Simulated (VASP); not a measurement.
# SnF4 (I4/mmm) in VASP: further runs

SnF4 is run at these levels: r2SCAN; tasks: single point.

Everything below comes from runs of VASP 6.6.1. Logs are shortened: lines on timing, memory, paths and dates and some standing lists are left out, and cuts for length are marked.

## Step 1: The cell of the first run

It takes space group I4/mmm (No. 139, tetragonal). Conventional cell: a = 3.888 Å, b = 3.888 Å, c = 7.613 Å, α = 90.00°, β = 90.00°, γ = 90.00°. Sn (site symmetry 4/mmm) has 6 F at 1.80 to 1.94 Å within 2.4 Å. F (site symmetry 4mm) has 1 Sn at 1.80 Å within 2.4 Å. F (site symmetry mmm) has 2 Sn at 1.94 Å and 12 F at 2.65 to 2.79 Å within 2.8 Å.

## Step 2: Single point, r2SCAN (strain -0.040 along x and y, -0.040 along z)

POSCAR reads:

```
SnF4
1.0
   -1.9440000000      1.9440000000      3.8064000000
    1.9440000000     -1.9440000000      3.8064000000
    1.9440000000      1.9440000000     -3.8064000000
Sn F
1 4
Direct
    0.0000000000      0.0000000000      0.0000000000
    0.2370000000      0.2370000000      0.0000000000
    0.7630000000      0.7630000000      0.0000000000
    0.5000000000      0.0000000000      0.5000000000
    0.0000000000      0.5000000000      0.5000000000
```

INCAR.step1 reads:

```
ALGO = Normal ; EDIFF = 1E-4
ENCUT = 520 ; GGA = PE
ISMEAR = 0 ; LASPH = True
LCHARG = False ; LREAL = False
LWAVE = True ; NBANDS = 29
NELM = 100 ; PREC = Accurate
SIGMA = 0.05
```

INCAR.step2 reads:

```
ALGO = Normal ; EDIFF = 1E-6
ENCUT = 520 ; ISIF = 2
ISMEAR = 0 ; ISTART = 1
LASPH = True ; LCHARG = False
LMIXTAU = True ; LREAL = False
LWAVE = False ; METAGGA = R2SCAN
NBANDS = 29 ; NELM = 100
PREC = Accurate ; SIGMA = 0.05
```

KPOINTS reads:

```
k-points
0
Gamma
  8 8 8
```

Potentials or basis: VASP PAW PBE potentials, release 64 (Sn_d, F).

Started as:

```sh
> cat potpaw_PBE.64/Sn_d/POTCAR potpaw_PBE.64/F/POTCAR > POTCAR
> cp INCAR.step1 INCAR
> mpirun -np 1 vasp_std > vasp.out
> cp INCAR.step2 INCAR
> mpirun -np 1 vasp_std > vasp.out
```

OUTCAR:

```text
EDIFF = 1E-6
   ENCUT = 520
   ISIF = 2
   ISMEAR = 0
   ISTART = 1
   LASPH = True
   LREAL = False
   METAGGA = R2SCAN
   NELM = 100
   PREC = Accurate

 ion  position               nearest neighbor table
   1  0.000  0.000  0.000-   2 1.80   3 1.80   4 1.94   5 1.94   5 1.94   4 1.94
   2  0.237  0.237  0.000-   1 1.80
   3  0.763  0.763  0.000-   1 1.80
   4  0.500  0.000  0.500-   1 1.94   1 1.94
   5  0.000  0.500  0.500-   1 1.94   1 1.94

  LATTYP: Found a body centered tetragonal cell.
 ALAT       =     3.8880000000
 C/A-ratio  =     1.9580246914

  Lattice vectors:

 A1 = (  -1.9440000000,   1.9440000000,   3.8064000000)
 A2 = (   1.9440000000,  -1.9440000000,   3.8064000000)
 A3 = (   1.9440000000,   1.9440000000,  -3.8064000000)

Analysis of symmetry for initial positions (statically):
=====================================================================
 Subroutine PRICEL returns:
 Original cell was already a primitive cell.

 Routine SETGRP: Setting up the symmetry group for a
 body centered tetragonal supercell.

 Subroutine GETGRP returns: Found 16 space group operations
 (whereof 16 operations were pure point group operations)
 out of a pool of 16 trial point group operations.

The static configuration has the point symmetry D_4h.

Analysis of symmetry for dynamics (positions and initial velocities):
=====================================================================
 Subroutine PRICEL returns:
 Original cell was already a primitive cell.

 Routine SETGRP: Setting up the symmetry group for a
 body centered tetragonal supercell.

 Subroutine GETGRP returns: Found 16 space group operations
 (whereof 16 operations were pure point group operations)
 out of a pool of 16 trial point group operations.

The dynamic configuration has the point symmetry D_4h.

 Subroutine INISYM returns: Found 16 space group operations
 (whereof 16 operations are pure point group operations),
 and found     1 'primitive' translations

----------------------------------------------------------------------------------------

                                     Primitive cell

  volume of cell :      57.5396

  direct lattice vectors                    reciprocal lattice vectors
    -1.944000000  1.944000000  3.806400000     0.000000000  0.257201646  0.131357713
     1.944000000 -1.944000000  3.806400000     0.257201646  0.000000000  0.131357713
     1.944000000  1.944000000 -3.806400000     0.257201646  0.257201646  0.000000000

  length of vectors
     4.695418294  4.695418294  4.695418294     0.288803628  0.288803628  0.363738056

  position of ions in fractional coordinates (direct lattice)
     0.000000000  0.000000000  0.000000000
     0.237000000  0.237000000  0.000000000
     0.763000000  0.763000000  0.000000000
     0.500000000  0.000000000  0.500000000
     0.000000000  0.500000000  0.500000000

  ion indices of the primitive-cell ions
   primitive index   ion index
                 1           1
                 2           2
                 3           3
                 4           4
                 5           5

----------------------------------------------------------------------------------------

 KPOINTS: k-points

Automatic generation of k-mesh.
 Grid dimensions read from file:
 generate k-points for:    8    8    8

 Generating k-lattice:

  Cartesian coordinates                     Fractional coordinates (reciprocal lattice)
     0.000000000  0.032150206  0.016419714     0.125000000  0.000000000  0.000000000
     0.032150206  0.000000000  0.016419714     0.000000000  0.125000000  0.000000000
     0.032150206  0.032150206  0.000000000     0.000000000  0.000000000  0.125000000

  Length of vectors
     0.036100454  0.036100454  0.045467257

  Shift w.r.t. Gamma in fractional coordinates (k-lattice)
     0.000000000  0.000000000  0.000000000

 Subroutine IBZKPT returns following result:
 ===========================================

 Found     59 irreducible k-points:

 Following reciprocal coordinates:
            Coordinates               Weight
  0.000000  0.000000  0.000000      1.000000
  0.125000 -0.000000  0.000000      8.000000
  0.250000 -0.000000  0.000000      8.000000
  0.375000  0.000000  0.000000      8.000000
  0.500000 -0.000000  0.000000      4.000000
  0.125000  0.125000  0.000000      8.000000
[... 16 lines left out ...]
  0.250000  0.125000  0.125000     16.000000
  0.375000  0.125000  0.125000      8.000000
 [... further k-points ...]
   k-points           NKPTS =     59   k-points in BZ     NKDIM =     59   number of bands    NBANDS=     29
   number of dos      NEDOS =    301   number of ions     NIONS =      5
   total plane-waves  NPLWV =  46656
   dimension x,y,z NGX =    36 NGY =   36 NGZ =   36
   dimension x,y,z NGXF=    72 NGYF=   72 NGZF=   72
   ions per type =               1   4
   NGX,Y,Z   is equivalent  to a cutoff of  12.75, 12.75, 12.75 a.u.
   NGXF,Y,Z  is equivalent  to a cutoff of  25.49, 25.49, 25.49 a.u.
 SYSTEM =  unknown system
   PREC   = accura    normal or accurate (medium, high low for compatibility)
   ISTART =      1    job   : 0-new  1-cont  2-samecut
   ICHARG =      0    charge: 1-file 2-atom 10-const
   ISPIN  =      1    spin polarized calculation?
   LNONCOLLINEAR =      F non collinear calculations
   LSORBIT =      F    spin-orbit coupling
   LASPH  =      T    aspherical Exc in radial PAW
   ENCUT  =  520.0 eV  38.22 Ry    6.18 a.u.   8.73  8.73  8.73*2*pi/ulx,y,z
   NELM   =    100;   NELMIN=  2; NELMDL=  0     # of ELM steps
   EDIFF  = 0.1E-05   stopping-criterion for ELM
   LREAL  =      F    real-space projection
   EDIFFG = 0.1E-04   stopping-criterion for IOM
   NSW    =      0    number of steps for IOM
   IBRION =     -1    ionic relax: 0-MD 1-quasi-New 2-CG
   NFREE  =      0    steps in history (QN), initial steepest desc. (CG)
   ISIF   =      2    stress and relaxation
   ISYM   =      2    0-nonsym 1-usesym 2-fastsym
   POTIM  = 0.5000    time-step for ionic-motion
   TEBEG  =    0.0;   TEEND  =   0.0 temperature during run
   PSTRESS=    0.0 pullay stress
   NELECT =      42.0000    total number of electrons
   NUPDOWN=      -1.0000    fix difference up-down
   EMIN   =  10.00;   EMAX   =-10.00  energy-range for DOS
   EFERMI =   0.00;   METHOD = LEGACY
   ISMEAR =     0;   SIGMA  =   0.05  broadening in eV -4-tet -1-fermi 0-gaus
   EFERMI_NEDOS =   21; number of points for ismear=-14 and -15
   IALGO  =     38    algorithm
   IMIX   =      4    mixing-type and parameters
     AMIX     =   0.40;   BMIX     =  1.00
     AMIX_MAG =   1.60;   BMIX_MAG =  1.00
  volume/ion in A,a.u.               =      11.51        77.66
  Fermi-wavevector in a.u.,A,eV,Ry     =   1.474016  2.785487 29.561705  2.172724
  Thomas-Fermi vector in A             =   2.588839
   LORBIT       =      0    0 simple, 1 ext, 2 COOP (PROOUT), +10 PAW based schemes
   METAGGA = R2SCAN    functional components
   LHFCALC =     F    Hartree Fock is set to
   AEXX    =    0.0000 exact exchange contribution
   IVDW    =     0    specifies the selected vdW correction
   LEPSILON=     F    determine dielectric tensor
   LRPA    =     F    only Hartree local field effects (RPA)
 non-spin polarized calculation
 Gauss-broadening in eV      SIGMA  =   0.05
  energy-cutoff  :      520.00
  volume of cell :       57.54
 maximum number of plane-waves:      1566
   NGX = 17   NGY = 17   NGZ = 17

 number of electron      41.9999981 magnetization

 Free energy of the ion-electron system (eV)
  ---------------------------------------------------
  ext. energy  EPLUGINS =         0.00000000
  ---------------------------------------------------
  free energy    TOTEN  =       -49.37723601 eV

  energy without entropy =      -49.37723601  energy(sigma->0) =      -49.37723601

 E-fermi :   0.8279     XC(G=0): -11.0319

 val. band max:        0.5968359349   @ k =   0.5000   0.5000   0.0000
 cond. band min:       6.1302535808   @ k =   0.0000   0.0000   0.0000
 fundamental gap:      5.5334176459
 Fermi energy:         0.8279225510

 k-point     1 :       0.0000    0.0000    0.0000
  band No.  band energies     occupation
      1     -23.5040      2.00000
      2     -23.4725      2.00000
      3     -22.4762      2.00000
      4     -20.6995      2.00000
      5     -18.3807      2.00000
      6     -18.2352      2.00000
[... 21 lines left out ...]
     28      18.1628      0.00000
     29      18.6316      0.00000

 k-point     2 :       0.1250   -0.0000    0.0000
  band No.  band energies     occupation
      1     -23.4873      2.00000
      2     -23.3930      2.00000
      3     -22.4562      2.00000
      4     -20.7277      2.00000
      5     -18.3860      2.00000
      6     -18.2400      2.00000
[... 21 lines left out ...]
     28      18.1272      0.00000
     29      18.7160      0.00000

 k-point     3 :       0.2500   -0.0000    0.0000
  band No.  band energies     occupation
      1     -23.4810      2.00000
      2     -23.1459      2.00000
      3     -22.4038      2.00000
      4     -20.7995      2.00000
      5     -18.3986      2.00000
      6     -18.2518      2.00000
[... 21 lines left out ...]
     28      18.3517      0.00000
     29      18.9207      0.00000

 k-point     4 :       0.3750    0.0000    0.0000
  band No.  band energies     occupation
      1     -23.4772      2.00000
      2     -22.8544      2.00000
      3     -22.3447      2.00000
      4     -20.8776      2.00000
      5     -18.4112      2.00000
      6     -18.2652      2.00000
[... 597 lines left out ...]
     28      18.0574      0.00000
     29      19.1996      0.00000

 k-point    23 :       0.2500    0.1250    0.1250
  band No.  band energies     occupation
      1     -23.1357      2.00000
      2     -22.8464      2.00000
      3     -22.3358      2.00000
      4     -20.8873      2.00000
      5     -18.4299      2.00000
      6     -18.3917      2.00000
[... 21 lines left out ...]
     28      18.2635      0.00000
     29      19.3137      0.00000

 k-point    24 :       0.3750    0.1250    0.1250
  band No.  band energies     occupation
      1     -23.1346      2.00000
      2     -22.7063      2.00000
      3     -22.3171      2.00000
      4     -20.9116      2.00000
      5     -18.5930      2.00000
      6     -18.4351      2.00000
[... 21 lines left out ...]
     28      18.5718      0.00000
     29      19.1897      0.00000

 [... further k-points ...]

------------------------ aborting loop because EDIFF is reached ----------------------------------------

  FORCE on cell =-STRESS in cart. coord.  units (eV):
  Direction    XX          YY          ZZ          XY          YZ          ZX
  --------------------------------------------------------------------------------------
  -------------------------------------------------------------------------------------
  Total        8.3469161      8.3469161     12.8037634      0.0000000      0.0000000      0.0000000
  in kB      232.4179655    232.4179655    356.5178546      0.0000000      0.0000000      0.0000000
  external PRESSURE =     273.7845952 kB  Pullay stress =       0.0000000 kB

 VOLUME and BASIS-vectors are now :
 -----------------------------------------------------------------------------
  energy-cutoff  :      520.00
  volume of cell :       57.54
      direct lattice vectors                 reciprocal lattice vectors
    -1.944000000  1.944000000  3.806400000     0.000000000  0.257201646  0.131357713
     1.944000000 -1.944000000  3.806400000     0.257201646  0.000000000  0.131357713
     1.944000000  1.944000000 -3.806400000     0.257201646  0.257201646  0.000000000

 POSITION                                       TOTAL-FORCE (eV/Angst)
 -----------------------------------------------------------------------------------
      0.00000      0.00000      0.00000         0.000000      0.000000     -0.000000
      0.00000      0.00000      1.80423        -0.000000     -0.000000      3.417816
      0.00000      0.00000      5.80857        -0.000000     -0.000000     -3.417816
      0.00000      1.94400      0.00000         0.000000      0.000000     -0.000000
      1.94400      0.00000      0.00000         0.000000      0.000000     -0.000000
 -----------------------------------------------------------------------------------
    total drift:                                0.000000      0.000000     -0.000000

  FREE ENERGIE OF THE ION-ELECTRON SYSTEM (eV)
  ---------------------------------------------------
  free  energy   TOTEN  =       -49.3772360077 eV

  energy  without entropy=      -49.3772360077  energy(sigma->0) =      -49.37723601
```

It took 4.8 min on 1 thread of Intel Xeon Platinum 8488C (Sapphire Rapids), shared host; peak memory 0.26 GiB.

What came out:

- Free energy: -49.3772 eV
- Pressure: 27.4 GPa
- Largest force: 3.418 eV/Å
- Band gap on the k mesh: 5.53 eV (least direct gap 5.86 eV)

Forces on the atoms (eV/Å):
```
Sn   0.000  0.000  0.000
F    0.000  0.000  3.418
F    0.000  0.000 -3.418
F    0.000  0.000  0.000
F    0.000  0.000  0.000
```

Caveat: the cell differs from its parent crystal (strain -0.040 along x and y, -0.040 along z); the cell stands under pressure; the PAW data sets were made with another functional, which shifts forces and pressure a little; spin-orbit coupling is left out, which moves the levels of the heavy elements. A k mesh can miss the band edges.

## Step 3: Single point, r2SCAN (strain -0.080 along x and y, +0.080 along z)

Edit POSCAR of step 2 so:

```diff
@@ -2,5 +2,5 @@
 1.0
-   -1.9440000000      1.9440000000      3.8064000000
-    1.9440000000     -1.9440000000      3.8064000000
-    1.9440000000      1.9440000000     -3.8064000000
+   -1.8630000000      1.8630000000      4.2822000000
+    1.8630000000     -1.8630000000      4.2822000000
+    1.8630000000      1.8630000000     -4.2822000000
 Sn F
```

INCAR.step1 reads:

```
SYSTEM = SnF4
PREC = Accurate ; ENCUT = 520
ISMEAR = 0 ; SIGMA = 0.05
LREAL = .False. ; LASPH = .True.
NELM = 60 ; NBANDS = 29
GGA = PE ; ALGO = Normal
EDIFF = 1E-4 ; LWAVE = .True.
LCHARG = .False.
```

INCAR.step2 reads:

```
SYSTEM = SnF4
PREC = Accurate ; ENCUT = 520
EDIFF = 1E-6 ; ISMEAR = 0
SIGMA = 0.05 ; LREAL = .False.
LASPH = .True. ; NELM = 60
ALGO = Normal ; ISIF = 2
LWAVE = .False. ; LCHARG = .True.
METAGGA = R2SCAN ; LMIXTAU = .True.
LELF = .True. ; LVHAR = .True.
NBANDS = 29 ; ISTART = 1
```

KPOINTS reads:

```
Automatic mesh
0
Gamma
  8 8 8
  0 0 0
```

Potentials or basis: VASP PAW PBE potentials, release 64 (Sn_d, F).

Started as:

```sh
> cat potpaw_PBE.64/Sn_d/POTCAR potpaw_PBE.64/F/POTCAR > POTCAR
> cp INCAR.step1 INCAR
> mpirun -np 1 vasp_std > vasp.out
> cp INCAR.step2 INCAR
> mpirun -np 1 vasp_std > vasp.out
```

OUTCAR:

```text
SYSTEM = SnF4
   PREC = Accurate
   ENCUT = 520
   EDIFF = 1E-6
   ISMEAR = 0
   LREAL = .False.
   LASPH = .True.
   NELM = 60
   ISIF = 2
   METAGGA = R2SCAN
   ISTART = 1

 ion  position               nearest neighbor table
   1  0.000  0.000  0.000-   4 1.86   5 1.86   5 1.86   4 1.86   2 2.03   3 2.03
   2  0.237  0.237  0.000-   1 2.03
   3  0.763  0.763  0.000-   1 2.03
   4  0.500  0.000  0.500-   1 1.86   1 1.86
   5  0.000  0.500  0.500-   1 1.86   1 1.86

  LATTYP: Found a body centered tetragonal cell.
[... 971 lines left out ...]
  --------------------------------------------------------------------------------------
  -------------------------------------------------------------------------------------
  Total       16.4192188     16.4192188    -10.3095806      0.0000000      0.0000000      0.0000000
  in kB      442.4970946    442.4970946   -277.8426637      0.0000000      0.0000000      0.0000000
  external PRESSURE =     202.3838419 kB  Pullay stress =       0.0000000 kB

 VOLUME and BASIS-vectors are now :
 -----------------------------------------------------------------------------
  energy-cutoff  :      520.00
  volume of cell :       59.45
      direct lattice vectors                 reciprocal lattice vectors
    -1.863000000  1.863000000  4.282200000     0.000000000  0.268384326  0.116762412
     1.863000000 -1.863000000  4.282200000     0.268384326  0.000000000  0.116762412
     1.863000000  1.863000000 -4.282200000     0.268384326  0.268384326  0.000000000

 POSITION                                       TOTAL-FORCE (eV/Angst)
 -----------------------------------------------------------------------------------
      0.00000      0.00000      0.00000         0.000000      0.000000     -0.000000
      0.00000      0.00000      2.02976         0.000000      0.000000     -1.909316
      0.00000      0.00000      6.53464        -0.000000     -0.000000      1.909316
      0.00000      1.86300      0.00000         0.000000      0.000000      0.000000
      1.86300      0.00000      0.00000         0.000000      0.000000      0.000000
 -----------------------------------------------------------------------------------
    total drift:                                0.000000      0.000000     -0.000000

  FREE ENERGIE OF THE ION-ELECTRON SYSTEM (eV)
  ---------------------------------------------------
  free  energy   TOTEN  =       -48.3638382979 eV

  energy  without entropy=      -48.3638382979  energy(sigma->0) =      -48.36383830
```

Run time: 6.7 min. Hardware: 1 thread of Intel Xeon Platinum 8488C (Sapphire Rapids), shared host; peak memory 0.3 GiB.

Results:

* Free energy: -48.3638 eV
* Pressure: 20.2 GPa
* Largest force: 1.909 eV/Å
* Band gap on the k mesh: 3.05 eV (least direct gap 3.32 eV)

Forces on the atoms (eV/Å):
```
Sn   0.000  0.000  0.000
F    0.000  0.000 -1.909
F    0.000  0.000  1.909
F    0.000  0.000  0.000
F    0.000  0.000  0.000
```

Caveat: the cell differs from its parent crystal (strain -0.080 along x and y, +0.080 along z); the cell stands under pressure; the PAW data sets were made with another functional, which shifts forces and pressure a little; spin-orbit coupling is left out, which moves the levels of the heavy elements.
